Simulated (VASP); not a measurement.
# ZrTiS4 (P-3m1) in VASP: further runs

ZrTiS4 is run at these levels: r2SCAN+U; tasks: single point.

Everything below comes from runs of VASP 6.6.1. Logs are shortened: lines on timing, memory, paths and dates and some standing lists are left out, and cuts for length are marked.

## Step 1: The cell of the first run

Symmetry: P-3m1, No. 164, trigonal system. The conventional cell has a = 3.571 Å, b = 3.571 Å, c = 12.296 Å, α = 90.00°, β = 90.00°, γ = 120.00°. Zr (site symmetry -3m) has 6 S at 2.56 Å within 3.4 Å. Within 3.3 Å of Ti (site symmetry -3m) lie 6 S at 2.47 Å. S (site symmetry 3m) has 3 Ti at 2.47 Å and 9 S at 3.41 to 3.57 Å within 3.6 Å. S (site symmetry 3m) has 3 Zr at 2.56 Å within 3.4 Å.

## Step 2: Single point, r2SCAN+U

The input, POSCAR:

```
ZrTiS4
1.0
    3.5705440000      0.0000000000      0.0000000000
   -1.7852720000      3.0921820000      0.0000000000
    0.0000000000      0.0000000000     12.2957600000
Zr Ti S
1 1 4
Direct
    0.0000000000      0.0000000000      0.5000000000
    0.0000000000      0.0000000000      0.0000000000
    0.6666666667      0.3333333333      0.8897570000
    0.6666666667      0.3333333333      0.3766410000
    0.3333333333      0.6666666667      0.6233590000
    0.3333333333      0.6666666667      0.1102430000
```

The input, INCAR.step1:

```
SYSTEM = ZrTiS4
PREC     = Accurate       ! precision mode
ENCUT    = 520            ! plane-wave cutoff, eV
ISMEAR   = 0              ! smearing method
SIGMA    = 0.01           ! smearing width, eV
LREAL    = .FALSE.        ! projectors in reciprocal space
LASPH    = .TRUE.         ! aspherical terms in the spheres
NELM     = 150            ! most SCF steps
LMAXMIX  = 4              ! l up to which the mixer works
LDAU     = .TRUE.         ! DFT+U
LDAUTYPE = 2            
LDAUL    = -1 2 -1        ! shell
LDAUU    = 0 2 0          ! U, eV
LDAUJ    = 0 0 0        
NBANDS   = 33             ! bands
GGA      = PE             ! functional
ALGO     = Normal         ! electronic algorithm
EDIFF    = 1E-4           ! SCF threshold, eV
LWAVE    = .TRUE.         ! write WAVECAR
LCHARG   = .FALSE.        ! write CHGCAR
```

The input, INCAR.step2:

```
SYSTEM = ZrTiS4
PREC     = Accurate       ! precision mode
ENCUT    = 520            ! plane-wave cutoff, eV
EDIFF    = 1E-6           ! SCF threshold, eV
ISMEAR   = 0              ! smearing method
SIGMA    = 0.01           ! smearing width, eV
LREAL    = .FALSE.        ! projectors in reciprocal space
LASPH    = .TRUE.         ! aspherical terms in the spheres
NELM     = 150            ! most SCF steps
ALGO     = Normal         ! electronic algorithm
ISIF     = 2              ! what is computed and relaxed
LWAVE    = .FALSE.        ! write WAVECAR
LCHARG   = .FALSE.        ! write CHGCAR
LMAXMIX  = 4              ! l up to which the mixer works
LDAU     = .TRUE.         ! DFT+U
LDAUTYPE = 2            
LDAUL    = -1 2 -1        ! shell
LDAUU    = 0 2 0          ! U, eV
LDAUJ    = 0 0 0        
LDAUPRINT= 1            
METAGGA  = R2SCAN         ! meta-GGA
LMIXTAU  = .TRUE.       
NBANDS   = 33             ! bands
ISTART   = 1
```

The input, KPOINTS:

```
Automatic mesh
0
G
  6 6 2
  0 0 0
```

Potentials or basis: VASP PAW PBE potentials, release 64 (Zr_sv, Ti_sv, S).

Launch:

```bash
> cat potpaw_PBE.64/Zr_sv/POTCAR potpaw_PBE.64/Ti_sv/POTCAR potpaw_PBE.64/S/POTCAR > POTCAR
> cp INCAR.step1 INCAR
> mpirun -np 1 vasp_std > vasp.out
> cp INCAR.step2 INCAR
> mpirun -np 1 vasp_std > vasp.out
```

OUTCAR:

```text
SYSTEM = ZrTiS4
   PREC = Accurate
   ENCUT = 520
   EDIFF = 1E-6
   ISMEAR = 0
   LREAL = .FALSE.
   LASPH = .TRUE.
   NELM = 150
   ISIF = 2
   METAGGA = R2SCAN
   ISTART = 1

 ion  position               nearest neighbor table
   1  0.000  0.000  0.500-   4 2.56   5 2.56   4 2.56   5 2.56   4 2.56   5 2.56
   2  0.000  0.000  0.000-   3 2.47   6 2.47   3 2.47   6 2.47   3 2.47   6 2.47
   3  0.667  0.333  0.890-   2 2.47   2 2.47   2 2.47
   4  0.667  0.333  0.377-   1 2.56   1 2.56   1 2.56
   5  0.333  0.667  0.623-   1 2.56   1 2.56   1 2.56
   6  0.333  0.667  0.110-   2 2.47   2 2.47   2 2.47

  LATTYP: Found a hexagonal cell.
 ALAT       =     3.5705440000
 C/A-ratio  =     3.4436657271

  Lattice vectors:

 A1 = (   3.5705440000,   0.0000000000,   0.0000000000)
 A2 = (  -1.7852720000,   3.0921820000,   0.0000000000)
 A3 = (   0.0000000000,   0.0000000000,  12.2957600000)

Analysis of symmetry for initial positions (statically):
=====================================================================
 Subroutine PRICEL returns:
 Original cell was already a primitive cell.

 Routine SETGRP: Setting up the symmetry group for a
 hexagonal supercell.

 Subroutine GETGRP returns: Found 12 space group operations
 (whereof 12 operations were pure point group operations)
 out of a pool of 24 trial point group operations.

The static configuration has the point symmetry D_3d.

Analysis of symmetry for dynamics (positions and initial velocities):
=====================================================================
 Subroutine PRICEL returns:
 Original cell was already a primitive cell.

 Routine SETGRP: Setting up the symmetry group for a
 hexagonal supercell.

 Subroutine GETGRP returns: Found 12 space group operations
 (whereof 12 operations were pure point group operations)
 out of a pool of 24 trial point group operations.

The dynamic configuration has the point symmetry D_3d.

 Subroutine INISYM returns: Found 12 space group operations
 (whereof 12 operations are pure point group operations),
 and found     1 'primitive' translations

----------------------------------------------------------------------------------------

                                     Primitive cell

  volume of cell :     135.7547

  direct lattice vectors                    reciprocal lattice vectors
     3.570544000  0.000000000  0.000000000     0.280069368  0.161698115  0.000000000
    -1.785272000  3.092182000  0.000000000     0.000000000  0.323396230  0.000000000
     0.000000000  0.000000000 12.295760000     0.000000000  0.000000000  0.081328848

  length of vectors
     3.570544000  3.570544165 12.295760000     0.323396245  0.323396230  0.081328848

  position of ions in fractional coordinates (direct lattice)
     0.000000000  0.000000000  0.500000000
     0.000000000  0.000000000  0.000000000
     0.666666667  0.333333333  0.889757000
     0.666666667  0.333333333  0.376641000
     0.333333333  0.666666667  0.623359000
     0.333333333  0.666666667  0.110243000

  ion indices of the primitive-cell ions
   primitive index   ion index
                 1           1
                 2           2
                 3           3
                 4           4
                 5           5
                 6           6

----------------------------------------------------------------------------------------

 KPOINTS: Automatic mesh

Automatic generation of k-mesh.
 Grid dimensions read from file:
 generate k-points for:    6    6    2

[... 42 lines left out ...]
 SYSTEM =  ZrTiS4
   PREC   = accura    normal or accurate (medium, high low for compatibility)
   ISTART =      1    job   : 0-new  1-cont  2-samecut
   ICHARG =      0    charge: 1-file 2-atom 10-const
   ISPIN  =      1    spin polarized calculation?
   LNONCOLLINEAR =      F non collinear calculations
   LSORBIT =      F    spin-orbit coupling
   LASPH  =      T    aspherical Exc in radial PAW
   ENCUT  =  520.0 eV  38.22 Ry    6.18 a.u.   6.64  6.64 22.86*2*pi/ulx,y,z
   NELM   =    150;   NELMIN=  2; NELMDL=  0     # of ELM steps
   EDIFF  = 0.1E-05   stopping-criterion for ELM
   LREAL  =      F    real-space projection
   EDIFFG = 0.1E-04   stopping-criterion for IOM
   NSW    =      0    number of steps for IOM
   IBRION =     -1    ionic relax: 0-MD 1-quasi-New 2-CG
   NFREE  =      0    steps in history (QN), initial steepest desc. (CG)
   ISIF   =      2    stress and relaxation
   ISYM   =      2    0-nonsym 1-usesym 2-fastsym
   POTIM  = 0.5000    time-step for ionic-motion
   TEBEG  =    0.0;   TEEND  =   0.0 temperature during run
   PSTRESS=    0.0 pullay stress
   NELECT =      48.0000    total number of electrons
   NUPDOWN=      -1.0000    fix difference up-down
   EMIN   =  10.00;   EMAX   =-10.00  energy-range for DOS
   EFERMI =   0.00;   METHOD = LEGACY
   ISMEAR =     0;   SIGMA  =   0.01  broadening in eV -4-tet -1-fermi 0-gaus
   EFERMI_NEDOS =   21; number of points for ismear=-14 and -15
   IALGO  =     38    algorithm
   IMIX   =      4    mixing-type and parameters
     AMIX     =   0.40;   BMIX     =  1.00
     AMIX_MAG =   1.60;   BMIX_MAG =  1.00
  volume/ion in A,a.u.               =      22.63       152.69
  Fermi-wavevector in a.u.,A,eV,Ry     =   1.157631  2.187606 18.233310  1.340111
  Thomas-Fermi vector in A             =   2.294241
   LORBIT       =      0    0 simple, 1 ext, 2 COOP (PROOUT), +10 PAW based schemes
 LDA+U is selected, type is set to LDAUTYPE =  2
   angular momentum for each species LDAUL =    -1    2   -1
   U (eV)           for each species LDAUU =   0.0  2.0  0.0
   J (eV)           for each species LDAUJ =   0.0  0.0  0.0
   METAGGA = R2SCAN    functional components
   LHFCALC =     F    Hartree Fock is set to
   AEXX    =    0.0000 exact exchange contribution
   IVDW    =     0    specifies the selected vdW correction
   LEPSILON=     F    determine dielectric tensor
   LRPA    =     F    only Hartree local field effects (RPA)
 non-spin polarized calculation
 Gauss-broadening in eV      SIGMA  =   0.01
  energy-cutoff  :      520.00
  volume of cell :      135.75
 maximum number of plane-waves:      3706
 NGX is ok and might be reduce to    28
   NGX = 13   NGY = 13   NGZ = 45

atom =   2  type =  2  l = 2

 onsite density matrix

spin component  1

  0.1533  0.0000 -0.0000 -0.1009  0.0000
  0.0000  0.2157 -0.0000 -0.0000 -0.1009
 -0.0000 -0.0000  0.0712  0.0000  0.0000
 -0.1009 -0.0000  0.0000  0.2157  0.0000
  0.0000 -0.1009  0.0000  0.0000  0.1533

spin component  2

  0.1533  0.0000 -0.0000 -0.1009  0.0000
  0.0000  0.2157 -0.0000 -0.0000 -0.1009
 -0.0000 -0.0000  0.0712  0.0000  0.0000
 -0.1009 -0.0000  0.0000  0.2157  0.0000
  0.0000 -0.1009  0.0000  0.0000  0.1533

 occupancies and eigenvectors

  o =  0.0712  v =  0.0000 -0.0000  1.0000 -0.0000 -0.0000  0.0000  0.0000  0.0000  0.0000  0.0000      0.0000  0.0000  0.0000  0.0000  0.0000  0.0000  0.0000  0.0000  0.0000  0.0000
  o =  0.0712  v =  0.0000  0.0000  0.0000  0.0000  0.0000  0.0000 -0.0000  1.0000 -0.0000 -0.0000      0.0000  0.0000  0.0000  0.0000  0.0000  0.0000  0.0000  0.0000  0.0000  0.0000
  o =  0.0789  v =  0.0000  0.0000  0.0000  0.0000  0.0000 -0.8048  0.0000 -0.0000 -0.5935  0.0000      0.0000  0.0000  0.0000  0.0000  0.0000  0.0000  0.0000  0.0000  0.0000  0.0000
  o =  0.0789  v = -0.8048  0.0000 -0.0000 -0.5935  0.0000  0.0000  0.0000  0.0000  0.0000  0.0000      0.0000  0.0000  0.0000  0.0000  0.0000  0.0000  0.0000  0.0000  0.0000  0.0000
  o =  0.0789  v =  0.0000  0.0000  0.0000  0.0000  0.0000  0.0000  0.5935  0.0000 -0.0000  0.8048      0.0000  0.0000  0.0000  0.0000  0.0000  0.0000  0.0000  0.0000  0.0000  0.0000
  o =  0.0789  v =  0.0000  0.5935  0.0000 -0.0000  0.8048  0.0000  0.0000  0.0000  0.0000  0.0000      0.0000  0.0000  0.0000  0.0000  0.0000  0.0000  0.0000  0.0000  0.0000  0.0000
  o =  0.2902  v = -0.5935  0.0000  0.0000  0.8048 -0.0000  0.0000  0.0000  0.0000  0.0000  0.0000      0.0000  0.0000  0.0000  0.0000  0.0000  0.0000  0.0000  0.0000  0.0000  0.0000
  o =  0.2902  v =  0.0000  0.0000  0.0000  0.0000  0.0000 -0.5935  0.0000  0.0000  0.8048 -0.0000      0.0000  0.0000  0.0000  0.0000  0.0000  0.0000  0.0000  0.0000  0.0000  0.0000
  o =  0.2902  v =  0.0000  0.8048 -0.0000 -0.0000 -0.5935  0.0000  0.0000  0.0000  0.0000  0.0000      0.0000  0.0000  0.0000  0.0000  0.0000  0.0000  0.0000  0.0000  0.0000  0.0000
  o =  0.2902  v =  0.0000  0.0000  0.0000  0.0000  0.0000  0.0000  0.8048 -0.0000 -0.0000 -0.5935      0.0000  0.0000  0.0000  0.0000  0.0000  0.0000  0.0000  0.0000  0.0000  0.0000

 number of electron      47.9999997 magnetization

 Free energy of the ion-electron system (eV)
  ---------------------------------------------------
  ext. energy  EPLUGINS =         0.00000000
  ---------------------------------------------------
  free energy    TOTEN  =       -76.15139531 eV

  energy without entropy =      -76.15139531  energy(sigma->0) =      -76.15139531

 E-fermi :   4.0698     XC(G=0):  -9.8886

 val. band max:        3.8795431368   @ k =   0.0000   0.0000   0.0000
 cond. band min:       4.7899202566   @ k =   0.5000   0.0000   0.0000
 fundamental gap:      0.9103771198
 Fermi energy:         4.0698398426

 k-point     1 :       0.0000    0.0000    0.0000
  band No.  band energies     occupation
      1     -56.6872      2.00000
      2     -46.7075      2.00000
      3     -31.8284      2.00000
      4     -31.7784      2.00000
      5     -31.7784      2.00000
      6     -24.0772      2.00000
[... 493 lines left out ...]
     32       7.4288      0.00000
     33       9.5437      0.00000

------------------------ aborting loop because EDIFF is reached ----------------------------------------

  FORCE on cell =-STRESS in cart. coord.  units (eV):
  Direction    XX          YY          ZZ          XY          YZ          ZX
  --------------------------------------------------------------------------------------
  -------------------------------------------------------------------------------------
  Total        0.0134329      0.0134329     -1.2061540     -0.0000000      0.0000000      0.0000000
  in kB        0.1585356      0.1585357    -14.2350350     -0.0000000      0.0000000      0.0000000
  external PRESSURE =      -4.6393212 kB  Pullay stress =       0.0000000 kB

 VOLUME and BASIS-vectors are now :
 -----------------------------------------------------------------------------
  energy-cutoff  :      520.00
  volume of cell :      135.75
      direct lattice vectors                 reciprocal lattice vectors
     3.570544000  0.000000000  0.000000000     0.280069368  0.161698115  0.000000000
    -1.785272000  3.092182000  0.000000000     0.000000000  0.323396230  0.000000000
     0.000000000  0.000000000 12.295760000     0.000000000  0.000000000  0.081328848

 POSITION                                       TOTAL-FORCE (eV/Angst)
 -----------------------------------------------------------------------------------
      0.00000      0.00000      6.14788        -0.000000      0.000000     -0.000000
      0.00000      0.00000      0.00000        -0.000000      0.000000     -0.000000
      1.78527      1.03073     10.94024         0.000000      0.000000      0.001430
      1.78527      1.03073      4.63109         0.000000      0.000000      0.318364
     -0.00000      2.06145      7.66467        -0.000000     -0.000000     -0.318364
     -0.00000      2.06145      1.35552         0.000000     -0.000000     -0.001430
 -----------------------------------------------------------------------------------
    total drift:                                0.000000      0.000000      0.000000

  FREE ENERGIE OF THE ION-ELECTRON SYSTEM (eV)
  ---------------------------------------------------
  free  energy   TOTEN  =       -76.1513953132 eV

  energy  without entropy=      -76.1513953132  energy(sigma->0) =      -76.15139531
```

Wall time 6.4 min (1 thread of Intel Xeon 8259CL, shared host); peak memory 0.32 GiB.

Results:

```yaml
Free_energy: -76.1514 eV
Pressure: -0.5 GPa
Largest_force: 0.318 eV/Å
Band_gap_on_the_k_mesh: 0.91 eV (least direct gap 1.07 eV)
```

Forces on the atoms (eV/Å):
```
Zr   0.000  0.000  0.000
Ti   0.000  0.000  0.000
S    0.000  0.000  0.001
S    0.000  0.000  0.318
S    0.000  0.000 -0.318
S    0.000  0.000 -0.001
```

Stress tensor (GPa, compression positive):
```
 0.02  0.00  0.00
 0.00  0.02  0.00
 0.00  0.00 -1.42
```

Eigenvalues of the final occupation matrices:
```
    site  spin  trace               eigenvalues
site 2 d     1   0.81  0.07 0.08 0.08 0.29 0.29
site 2 d     2   0.81  0.07 0.08 0.08 0.29 0.29
```

Caveat: the PAW data sets were made with another functional, which shifts forces and pressure a little.

## Step 3: Single point, r2SCAN+U

POSCAR is that of step 2.

The input, INCAR.step1:

```
  PREC = Accurate
  ENCUT = 520
  ISMEAR = 0
  SIGMA = 0.01
  LREAL = F
  LASPH = T
  NELM = 150
  LMAXMIX = 4
  LDAU = T
  LDAUTYPE = 2
  LDAUL = -1 2 -1
  LDAUU = 0 4 0
  LDAUJ = 0 0 0
  NBANDS = 33
  GGA = PE
  ALGO = Normal
  EDIFF = 1E-4
  LWAVE = T
  LCHARG = F
```

The input, INCAR.step2:

```
  PREC = Accurate
  ENCUT = 520
  EDIFF = 1E-7
  ISMEAR = 0
  SIGMA = 0.01
  LREAL = F
  LASPH = T
  NELM = 150
  ALGO = Normal
  ISIF = 2
  LWAVE = F
  LCHARG = F
  LMAXMIX = 4
  LDAU = T
  LDAUTYPE = 2
  LDAUL = -1 2 -1
  LDAUU = 0 4 0
  LDAUJ = 0 0 0
  LDAUPRINT = 1
  METAGGA = R2SCAN
  LMIXTAU = T
  NBANDS = 33
  ISTART = 1
```

The input, KPOINTS:

```
regular mesh
0
Gamma
  6 6 2
```

Potentials or basis: VASP PAW PBE potentials, release 64 (Zr_sv, Ti_sv, S).

Launch:

```bash
> cat potpaw_PBE.64/Zr_sv/POTCAR potpaw_PBE.64/Ti_sv/POTCAR potpaw_PBE.64/S/POTCAR > POTCAR
> cp INCAR.step1 INCAR
> mpirun -np 1 vasp_std > vasp.out
> cp INCAR.step2 INCAR
> mpirun -np 1 vasp_std > vasp.out
```

Wall time 7.4 min (1 thread of Intel Xeon 8259CL, shared host); peak memory 0.32 GiB.

It converged, with:

* Free energy: -74.9350 eV
* Pressure: 0.2 GPa
* Largest force: 0.322 eV/Å
* Band gap on the k mesh: 1.02 eV (least direct gap 1.36 eV)

Forces in eV/Å, atoms in the order of the input:
```
Zr   0.000  0.000  0.000
Ti   0.000  0.000  0.000
S    0.000  0.000 -0.136
S    0.000  0.000  0.322
S    0.000  0.000 -0.322
S    0.000  0.000  0.136
```

Stress tensor (GPa, compression positive):
```
 0.81  0.00  0.00
 0.00  0.81  0.00
 0.00  0.00 -0.93
```

Levels at points of the mesh, in eV from the valence-band top:
```
           k point  band 22  band 23  band 24  band 25  band 26  band 27
(0.00, 0.00, 0.00)    -0.10     0.00     0.00     1.36     1.36     1.95
(0.50, 0.00, 0.00)    -1.58    -1.10    -0.96     1.02     1.23     2.28
(0.00, 0.00, 0.50)    -0.09    -0.02    -0.02     1.36     1.36     1.95
(0.50, 0.00, 0.50)    -1.51    -1.43    -0.97     1.07     1.21     2.28
```

Eigenvalues of the final occupation matrices:
```tsv
site	spin	trace	eigenvalues
site 2 d	1	0.78	0.06 0.07 0.07 0.29 0.29
site 2 d	2	0.78	0.06 0.07 0.07 0.29 0.29
```

Caveat: the PAW data sets were made with another functional, which shifts forces and pressure a little. A k mesh can miss the band edges.

[end of part 1 of 2]
